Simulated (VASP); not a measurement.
# A VASP study of EuCd2Sb2 (r2SCAN + rVV10 + U): structure first, properties next, part 2 of 11

How well does r2SCAN + rVV10 + U reproduce what experiment finds for EuCd2Sb2? The cell is relaxed first, and properties follow on it. The start is a computed cell from the Materials Project.

VASP 6.6.1, plane waves and PAW; the level of theory is named at each step.

So far: The structure; Full relaxation (r2SCAN + rVV10 + U).

## Step 2: Full relaxation (r2SCAN + rVV10 + U) (continued)

Level of this step: r2SCAN with rVV10, DFT+U (Eu f 6 eV), spin-polarised from a ferromagnetic start (one magnetic atom a cell); plane waves and PAW (Eu, Cd, Sb) (VASP).

From OUTCAR (step 2):

```text
ion  position               nearest neighbor table
   1  0.000  0.000  0.000-   4 3.33   5 3.33   5 3.33   4 3.33   4 3.33   5 3.33
   2  0.667  0.333  0.365-   5 2.89   5 2.89   5 2.89   4 3.00   3 3.44   3 3.44   3 3.44
   3  0.333  0.667  0.635-   4 2.89   4 2.89   4 2.89   5 3.00   2 3.44   2 3.44   2 3.44
   4  0.667  0.333  0.754-   3 2.89   3 2.89   3 2.89   2 3.00   1 3.33   1 3.33   1 3.33
   5  0.333  0.667  0.246-   2 2.89   2 2.89   2 2.89   3 3.00   1 3.33   1 3.33   1 3.33

  LATTYP: Found a hexagonal cell.
 ALAT       =     4.7439215846
 C/A-ratio  =     1.6240821086

 Subroutine GETGRP returns: Found 12 space group operations
 (whereof 12 operations were pure point group operations)

The static configuration has the point symmetry D_3d.

 Found     17 irreducible k-points:

   k-points           NKPTS =     17   k-points in BZ     NKDIM =     17   number of bands    NBANDS=     34

   dimension x,y,z NGX =    36 NGY =   36 NGZ =   54
   dimension x,y,z NGXF=    72 NGYF=   72 NGZF=  108

   ENCUT  =  450.0 eV  33.07 Ry    5.75 a.u.   8.21  8.21 13.33*2*pi/ulx,y,z

   NELECT =      51.0000    total number of electrons

 k-points in reciprocal lattice and weights: Automatic mesh
   0.00000000  0.00000000  0.00000000       0.009
   0.16666667  0.00000000  0.00000000       0.056
   0.33333333  0.00000000  0.00000000       0.056
   0.50000000  0.00000000  0.00000000       0.028
   0.16666667  0.16666667  0.00000000       0.056
   0.33333333  0.16666667  0.00000000       0.111
   0.33333333  0.33333333  0.00000000       0.019
   0.00000000  0.00000000  0.33333333       0.019
   0.16666667  0.00000000  0.33333333       0.056
[...]
-0.16666667  0.50000000  0.33333333       0.111
   0.33333333  0.33333333  0.33333333       0.037

atom =   1  type =  1  l = 3

 onsite density matrix

spin component  1

  0.9783  0.0000 -0.0000 -0.0011  0.0000  0.0000 -0.0000
  0.0000  0.9784 -0.0000  0.0000  0.0012 -0.0000 -0.0000
 -0.0000 -0.0000  0.9787 -0.0000 -0.0000  0.0012 -0.0000
 -0.0011  0.0000 -0.0000  0.9797 -0.0000 -0.0000 -0.0000
  0.0000  0.0012 -0.0000 -0.0000  0.9787  0.0000 -0.0000
  0.0000 -0.0000  0.0012 -0.0000  0.0000  0.9784 -0.0000
 -0.0000 -0.0000 -0.0000 -0.0000 -0.0000 -0.0000  0.9800

spin component  2

  0.0008 -0.0000 -0.0000  0.0007 -0.0000 -0.0000 -0.0000
 -0.0000  0.0013 -0.0000 -0.0000 -0.0002 -0.0000  0.0000
 -0.0000 -0.0000  0.0005 -0.0000 -0.0000 -0.0002  0.0000
  0.0007 -0.0000 -0.0000  0.0006 -0.0000 -0.0000  0.0000
 -0.0000 -0.0002 -0.0000 -0.0000  0.0005  0.0000 -0.0000
 -0.0000 -0.0000 -0.0002 -0.0000  0.0000  0.0013  0.0000
 -0.0000  0.0000  0.0000  0.0000 -0.0000  0.0000  0.0004

 occupancies and eigenvectors

  o =  0.0001  v =  0.0000  0.0000  0.0000  0.0000  0.0000  0.0000  0.0000 -0.6566 -0.0000 -0.0000  0.7543 -0.0000  0.0000 -0.0000      0.0000  0.0000  0.0000  0.0000  0.0000  0.0000  0.0000  0.0000  0.0000  0.0000  0.0000  0.0000  0.0000  0.0000
  o =  0.0004  v =  0.0000  0.0000  0.0000  0.0000  0.0000  0.0000  0.0000  0.0000 -0.0000  0.0000 -0.0000 -0.0000  0.0000 -1.0000      0.0000  0.0000  0.0000  0.0000  0.0000  0.0000  0.0000  0.0000  0.0000  0.0000  0.0000  0.0000  0.0000  0.0000
  o =  0.0005  v =  0.0000  0.0000  0.0000  0.0000  0.0000  0.0000  0.0000  0.0000  0.0000  0.9674  0.0000  0.0000  0.2534  0.0000      0.0000  0.0000  0.0000  0.0000  0.0000  0.0000  0.0000  0.0000  0.0000  0.0000  0.0000  0.0000  0.0000  0.0000
  o =  0.0005  v =  0.0000  0.0000  0.0000  0.0000  0.0000  0.0000  0.0000 -0.0000  0.2534 -0.0000  0.0000  0.9674 -0.0000 -0.0000      0.0000  0.0000  0.0000  0.0000  0.0000  0.0000  0.0000  0.0000  0.0000  0.0000  0.0000  0.0000  0.0000  0.0000
  o =  0.0014  v =  0.0000  0.0000  0.0000  0.0000  0.0000  0.0000  0.0000  0.7543  0.0000 -0.0000  0.6566 -0.0000  0.0000  0.0000      0.0000  0.0000  0.0000  0.0000  0.0000  0.0000  0.0000  0.0000  0.0000  0.0000  0.0000  0.0000  0.0000  0.0000
  o =  0.0014  v =  0.0000  0.0000  0.0000  0.0000  0.0000  0.0000  0.0000  0.0000 -0.0001  0.2534  0.0000  0.0000 -0.9674  0.0000      0.0000  0.0000  0.0000  0.0000  0.0000  0.0000  0.0000  0.0000  0.0000  0.0000  0.0000  0.0000  0.0000  0.0000
  o =  0.0014  v =  0.0000  0.0000  0.0000  0.0000  0.0000  0.0000  0.0000 -0.0000 -0.9674 -0.0000 -0.0000  0.2534  0.0001 -0.0000      0.0000  0.0000  0.0000  0.0000  0.0000  0.0000  0.0000  0.0000  0.0000  0.0000  0.0000  0.0000  0.0000  0.0000
  o =  0.9773  v =  0.0000  0.0000  0.6751 -0.0000 -0.0000 -0.7377 -0.0000  0.0000  0.0000  0.0000  0.0000  0.0000  0.0000  0.0000      0.0000  0.0000  0.0000  0.0000  0.0000  0.0000  0.0000  0.0000  0.0000  0.0000  0.0000  0.0000  0.0000  0.0000
  o =  0.9773  v = -0.0000  0.7377 -0.0000  0.0000 -0.6751  0.0000 -0.0000  0.0000  0.0000  0.0000  0.0000  0.0000  0.0000  0.0000      0.0000  0.0000  0.0000  0.0000  0.0000  0.0000  0.0000  0.0000  0.0000  0.0000  0.0000  0.0000  0.0000  0.0000
  o =  0.9777  v =  0.8828  0.0000  0.0000  0.4697 -0.0000  0.0000  0.0000  0.0000  0.0000  0.0000  0.0000  0.0000  0.0000  0.0000      0.0000  0.0000  0.0000  0.0000  0.0000  0.0000  0.0000  0.0000  0.0000  0.0000  0.0000  0.0000  0.0000  0.0000
  o =  0.9798  v =  0.0000 -0.0000 -0.7377 -0.0000 -0.0000 -0.6751 -0.0000  0.0000  0.0000  0.0000  0.0000  0.0000  0.0000  0.0000      0.0000  0.0000  0.0000  0.0000  0.0000  0.0000  0.0000  0.0000  0.0000  0.0000  0.0000  0.0000  0.0000  0.0000
  o =  0.9798  v =  0.0000  0.6751 -0.0000 -0.0000  0.7377 -0.0000  0.0000  0.0000  0.0000  0.0000  0.0000  0.0000  0.0000  0.0000      0.0000  0.0000  0.0000  0.0000  0.0000  0.0000  0.0000  0.0000  0.0000  0.0000  0.0000  0.0000  0.0000  0.0000
  o =  0.9800  v = -0.0000 -0.0000 -0.0000  0.0000 -0.0000 -0.0000  1.0000  0.0000  0.0000  0.0000  0.0000  0.0000  0.0000  0.0000      0.0000  0.0000  0.0000  0.0000  0.0000  0.0000  0.0000  0.0000  0.0000  0.0000  0.0000  0.0000  0.0000  0.0000
  o =  0.9803  v = -0.4697  0.0000 -0.0000  0.8828  0.0000 -0.0000 -0.0000  0.0000  0.0000  0.0000  0.0000  0.0000  0.0000  0.0000      0.0000  0.0000  0.0000  0.0000  0.0000  0.0000  0.0000  0.0000  0.0000  0.0000  0.0000  0.0000  0.0000  0.0000

 average (electrostatic) potential at core
       1 -43.5201       2 -43.7738       3 -43.7738       4 -93.2554       5 -93.2554

 E-fermi :   4.1003

 spin component 1
 k-point     1 :       0.0000    0.0000    0.0000
  band No.  band energies     occupation
    ...
     25       2.3524      1.00000
     26       2.3524      1.00000
     27       3.9242      1.00787
     28       4.0036      0.86102
     29       4.0036      0.86102
     30       4.2994     -0.02462
     31       4.8939     -0.00000
     32       5.6925     -0.00000
     33       5.9741     -0.00000
     34       5.9741     -0.00000

 k-point     2 :       0.1667    0.0000    0.0000
  band No.  band energies     occupation
    ...
     25       2.2405      1.00000
     26       2.3724      1.00000
     27       2.5489      1.00000
     28       3.4051      1.00001
     29       3.4895      1.00007
     30       5.0494     -0.00000
     31       5.4315     -0.00000
     32       6.1065     -0.00000
     33       6.7234     -0.00000
     34       6.7457     -0.00000

 k-point     3 :       0.3333    0.0000    0.0000
  band No.  band energies     occupation
    ...
     25       2.2405      1.00000
     26       2.2600      1.00000
     27       2.3614      1.00000
     28       2.5454      1.00000
     29       2.6893      1.00000
     30       4.6498     -0.00036
     31       6.0142     -0.00000
     32       6.6615     -0.00000
     33       7.1041     -0.00000
     34       7.2574     -0.00000

 k-point     4 :       0.5000    0.0000    0.0000
  band No.  band energies     occupation
    ...
     25       2.2367      1.00000
     26       2.2457      1.00000
     27       2.2881      1.00000
     28       2.3218      1.00000
     29       2.4023      1.00000
     30       4.3532     -0.03523
     31       6.2552     -0.00000
     32       6.3522     -0.00000
     33       7.8088     -0.00000
     34       7.8342     -0.00000

 k-point     5 :       0.1667    0.1667    0.0000
  band No.  band energies     occupation
    ...
     25       2.2433      1.00000
     26       2.2821      1.00000
     27       2.3154      1.00000
     28       2.4586      1.00000
     29       3.1417      1.00000
     30       5.3865     -0.00000
     31       6.1199     -0.00000
     32       6.3677     -0.00000
     33       6.8125     -0.00000
     34       6.9913     -0.00000

 k-point     6 :       0.3333    0.1667    0.0000
  band No.  band energies     occupation
    ...
     25       2.2352      1.00000
     26       2.2451      1.00000
     27       2.2573      1.00000
     28       2.2772      1.00000
     29       2.4373      1.00000
     30       5.5947     -0.00000
     31       6.1997     -0.00000
     32       6.4000     -0.00000
     33       7.0180     -0.00000
     34       7.5537     -0.00000

  Total       -0.0346816     -0.0346816     -0.0213509     -0.0000000      0.0000000      0.0000000
  in kB       -0.3730439     -0.3730439     -0.2296553     -0.0000000      0.0000000      0.0000000
  external PRESSURE =      -0.3252477 kB  Pullay stress =       0.0000000 kB

  energy-cutoff  :      450.00
  volume of cell :      148.95
      direct lattice vectors                 reciprocal lattice vectors
     4.719214727 -0.000000000 -0.000000000     0.211899661  0.122340326  0.000000000
    -2.359607363  4.086959839  0.000000000     0.000000000  0.244680652  0.000000000
    -0.000000000 -0.000000000  7.722882626    -0.000000000 -0.000000000  0.129485329

 POSITION                                       TOTAL-FORCE (eV/Angst)
 -----------------------------------------------------------------------------------
      4.71921     -0.00000      0.00000        -0.000000      0.000000      0.000000
      2.35961      1.36232      2.83469         0.000000     -0.000000      0.003258
     -0.00000      2.72464      4.88819        -0.000000      0.000000     -0.003258
      2.35961      1.36232      5.81655         0.000000     -0.000000      0.006393
     -0.00000      2.72464      1.90634        -0.000000      0.000000     -0.006393
 -----------------------------------------------------------------------------------
    total drift:                                0.000000      0.000000     -0.000000

  FREE ENERGIE OF THE ION-ELECTRON SYSTEM (eV)
  ---------------------------------------------------
  free  energy   TOTEN  =      -132.1963863844 eV

  energy  without entropy=     -132.1968127407  energy(sigma->0) =     -132.19652850

 reached required accuracy - stopping structural energy minimisation

 total charge
# of ion       s       p       d       f       tot
--------------------------------------------------
    1        2.036   5.812   0.230   6.850  14.928
    2        0.461   0.311   9.525   0.000  10.296
    3        0.461   0.311   9.525   0.000  10.296
    4        1.099   1.400   0.015   0.000   2.514
    5        1.099   1.400   0.015   0.000   2.514
--------------------------------------------------
tot          5.155   9.233  19.309   6.850  40.548

 magnetization (x)
# of ion       s       p       d       f       tot
--------------------------------------------------
    1       -0.025  -0.195   0.048   6.840   6.668
    2       -0.003  -0.005  -0.001   0.000  -0.009
    3       -0.003  -0.005  -0.001   0.000  -0.009
    4       -0.006  -0.021   0.001   0.000  -0.026
    5       -0.006  -0.021   0.001   0.000  -0.026
--------------------------------------------------
tot         -0.042  -0.247   0.049   6.840   6.599

[... 6 further parts left out ...]
```

The cell holds one magnetic atom, so no antiferromagnetic order fits into it. Experiment finds antiferromagnetic order in this phase (below 7.4 K, arxiv:1806.00559), so this ferromagnetic run describes another state. The gap is read on the k-mesh alone, so it is an upper bound where the band edges lie off the mesh. The gap is under twice the smearing width, so the edge states are partly filled and the run can't tell a small gap from a semimetal. The PAW data sets were made with PBE, which is usual practice but a small mismatch for other functionals. Methfessel-Paxton smearing is not meant for a cell with a gap. The run keeps the 12 symmetry operations of its start, so it cannot find a distortion of lower symmetry.

Step by step:

```csv
step,energy less that of the first step (eV),largest force (eV/Å),pressure (GPa),volume (Å³)
1,0.0000,0.0735,-0.51,150.16
2,-0.0028,0.0297,0.19,148.11
3,-0.0030,0.0305,0.05,148.53
4,-0.0030,0.0302,0.11,148.57
5,-0.0022,0.0509,-0.22,149.36
6,-0.0030,0.0321,-0.03,148.72
7,-0.0030,0.0298,-0.12,148.64
8,-0.0030,0.0296,-0.10,148.60
9,-0.0032,0.0294,0.05,148.54
10,-0.0034,0.0286,0.10,148.46
11,-0.0034,0.0266,0.19,148.29
12,-0.0034,0.0278,0.12,148.38
13,-0.0036,0.0252,0.09,148.52
14,-0.0038,0.0179,-0.04,148.97
15,-0.0038,0.0145,-0.09,148.94
16,-0.0039,0.0140,-0.12,148.88
17,-0.0035,0.0483,0.05,148.74
18,-0.0038,0.0179,0.02,148.86
19,-0.0038,0.0147,0.03,148.87
20,-0.0039,0.0137,0.02,148.87
21,-0.0039,0.0064,-0.03,148.95
```

```csv
"conventional cell, symmetrised",before,after,change
a (Å),4.744,4.719,-0.5 %
b (Å),4.744,4.719,-0.5 %
c (Å),7.705,7.723,+0.2 %
volume (Å³/atom),30.03,29.79,-0.8 %
```

The atoms that moved most (Å, as changes of fractional coordinates times the final cell):

```csv
atom,dx,dy,dz,length
Cd2,0.000,0.000,0.013,0.013
Cd3,0.000,0.000,-0.013,0.013
Sb5,0.000,0.000,0.010,0.010
Sb4,0.000,0.000,-0.010,0.010
```

Final coordinates:

```cif
data_structure
_symmetry_space_group_name_H-M 'P 1'
_symmetry_Int_Tables_number 1
_cell_length_a 4.7192
_cell_length_b 4.7192
_cell_length_c 7.7229
_cell_angle_alpha 90.000
_cell_angle_beta 90.000
_cell_angle_gamma 120.000
_cell_volume 148.95
loop_
_atom_site_label
_atom_site_type_symbol
_atom_site_fract_x
_atom_site_fract_y
_atom_site_fract_z
_atom_site_occupancy
Eu1 Eu 0.00000 0.00000 0.00000 1
Cd2 Cd 0.66667 0.33333 0.36705 1
Cd3 Cd 0.33333 0.66667 0.63295 1
Sb4 Sb 0.66667 0.33333 0.75316 1
Sb5 Sb 0.33333 0.66667 0.24684 1
```

Numbers from this step:

| Quantity | Value |
| --- | --- |
| electrons | 51 |
| bands | 34 |
| irreducible k-points | 17 |
| symmetry operations | 12 |
| free energy (TOTEN) | -132.1964 eV |
| energy at zero smearing | -132.1965 eV |
| Fermi energy | 4.100 eV |
| pressure | -0.03252 GPa |
| moment of the cell, from the last line of the log | 6.997 μB |
| metallic | no |
| valence top at k | 0, 0, 0 |
| conduction bottom at k | 0, 0, 0.3333 |
| least direct gap at k | 0, 0, 0 |
| SCF cycles over all ionic steps | 180 |
| gap on the k-mesh | 0.2021 eV |
| least direct gap on the k-mesh | 0.2958 eV |

Spin moment in the PAW sphere by atom:

```csv
atom,spin moment in the PAW sphere (μB)
Eu1,6.67
Cd2,-0.01
Cd3,-0.01
Sb4,-0.03
Sb5,-0.03
```

It ends with a largest force of 0.006 eV/Å and a pressure of -0.03 GPa.

Measured cost of this study's runs, whether or not they are used above (VASP, EuCd2Sb2, 5 atoms, cutoff 450 eV), all on 4 MPI ranks of Intel Xeon 6975P-C (Granite Rapids), shared host:

| run | level | k-mesh | runs | wall time |
| --- | --- | --- | --- | --- |
| cell relaxation | r2SCAN+U+rVV10, spin-polarised | 6×6×3 | 1 | 35 min |
| SCF | r2SCAN+U+rVV10, spin-polarised | 6×6×3 | 8 | 1.8 to 2.9 min each |
| SCF and bands | r2SCAN+U+rVV10, spin-polarised | 6×6×3 | 1 | 13 min |
| SCF and DOS | r2SCAN+U+rVV10, spin-polarised | 8×8×5 | 1 | 5 min |
| SCF and bands | r2SCAN+U+rVV10, spin-orbit | 5×5×3 | 1 | 58 min |
| SCF and field gradients | r2SCAN+U+rVV10, spin-polarised | 6×6×3 | 1 | 3.5 min |

(Continued in part 3 of 11.)

[Lines on the potential files, build, host, timing and source positions are cut from VASP's logs without a mark.]

[Logs are printed without paths, hosts, clocks, repeated set-up lines and the standing remarks that a program may print on its own settings, such as how far it seeks lower states.]

[Hosts, paths, dates, database ids (printed as entryN), source tags and the programs' standing remarks are cut or masked in the printed files.]

[A measured line is paired with the nearest computed mode of its activity, which favours agreement.]

[In band tables of VASP the shares of atoms and orbitals are scaled to a sum of 1 inside the atoms' spheres.]
